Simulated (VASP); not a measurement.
**Ag3Au2: relaxation of the atoms with PBE+D4**

The system is Ag3Au2, a slab with vacuum.

```xyz
5
Lattice="2.9152 0.0000 0.0000 -1.4576 2.5246 0.0000 0.0000 0.0000 24.4613" Properties=species:S:1:pos:R:3 pbc="T T T"
Ag    1.4576    0.8415    7.5000
Ag    0.0000    1.6831   12.2306
Ag    0.0000    0.0000   16.9613
Au    0.0000    0.0000    9.8653
Au    1.4576    0.8415   14.5960
```

The cell isn't the ideal one: the (0 0 1) slab of AgAu, cut from the database cell, not relaxed.

```json
{
 "Program": "VASP 6.6.1",
 "Task": "relaxation of the atoms",
 "Functional": "PBE",
 "Dispersion": "D4",
 "Potentials or basis": "VASP PAW PBE potentials, release 64 (Ag, Au)",
 "Cutoff": "520 eV",
 "k mesh": "10 × 10 × 1",
 "Occupations": "gaussian, width 0.05 eV",
 "Spin": "no spin polarisation",
 "Dipole correction": "yes",
 "Atoms held fixed (from 0)": "[0, 3]",
 "Further INCAR settings": "ALGO = Fast; EDIFF = 1e-07; IBRION = 2; EDIFFG = -0.005; NSW = 60"
}
```

```json
{
 "Energy gained by relaxing": "1.5 meV/atom",
 "Ionic steps": "13",
 "Band gap on the k mesh": "none (metal or under the smearing width)",
 "Dispersion energy per atom": "-0.516 eV"
}
```

Step by step:
```csv
step,energy change (eV),largest force (eV/Å),pressure (GPa)
1,0.0000,0.2173,-1.56
2,-0.0020,0.2180,-1.57
3,-0.0030,0.2187,-1.58
4,-0.0029,0.2198,-1.58
5,-0.0033,0.2194,-1.58
6,-0.0040,0.1949,-1.57
7,-0.0051,0.1217,-1.54
8,-0.0057,0.1162,-1.50
9,-0.0070,0.0984,-1.39
10,-0.0073,0.0698,-1.15
11,-0.0076,0.0796,-1.27
12,-0.0075,0.0668,-1.24
13,-0.0076,0.0698,-1.26
```

Final structure:
```yaml
crystal:
  lattice:
    - [2.91518, 0.00000, 0.00000]
    - [-1.45759, 2.52462, 0.00000]
    - [0.00000, 0.00000, 24.46128]
  atoms:
    - { symbol: Ag, position: [0.66667, 0.33333, 0.30661] }
    - { symbol: Ag, position: [0.33333, 0.66667, 0.49839] }
    - { symbol: Ag, position: [0.00000, 0.00000, 0.69110] }
    - { symbol: Au, position: [0.00000, 0.00000, 0.40330] }
    - { symbol: Au, position: [0.66667, 0.33333, 0.59350] }
```

Levels at points of the mesh, in eV from the Fermi level:
| k point | band 25 | band 26 | band 27 | band 28 | band 29 | band 30 | band 31 | band 32 |
| --- | --- | --- | --- | --- | --- | --- | --- | --- |
| (0.00, 0.00, 0.00) | -2.74 | -2.63 | -2.63 | -2.33 | -2.33 | -0.60 | 0.31 | 4.19 |
| (0.50, 0.00, 0.00) | -1.77 | -0.08 | 0.63 | 1.32 | 1.52 | 1.59 | 3.63 | 4.50 |

It took 16 min on 1 thread of Intel(R) Xeon(R) Platinum 8559C (Emerald Rapids), on a shared host, peak memory 0.39 GiB.

The run has no spin-orbit coupling, so splittings on Au are missing.
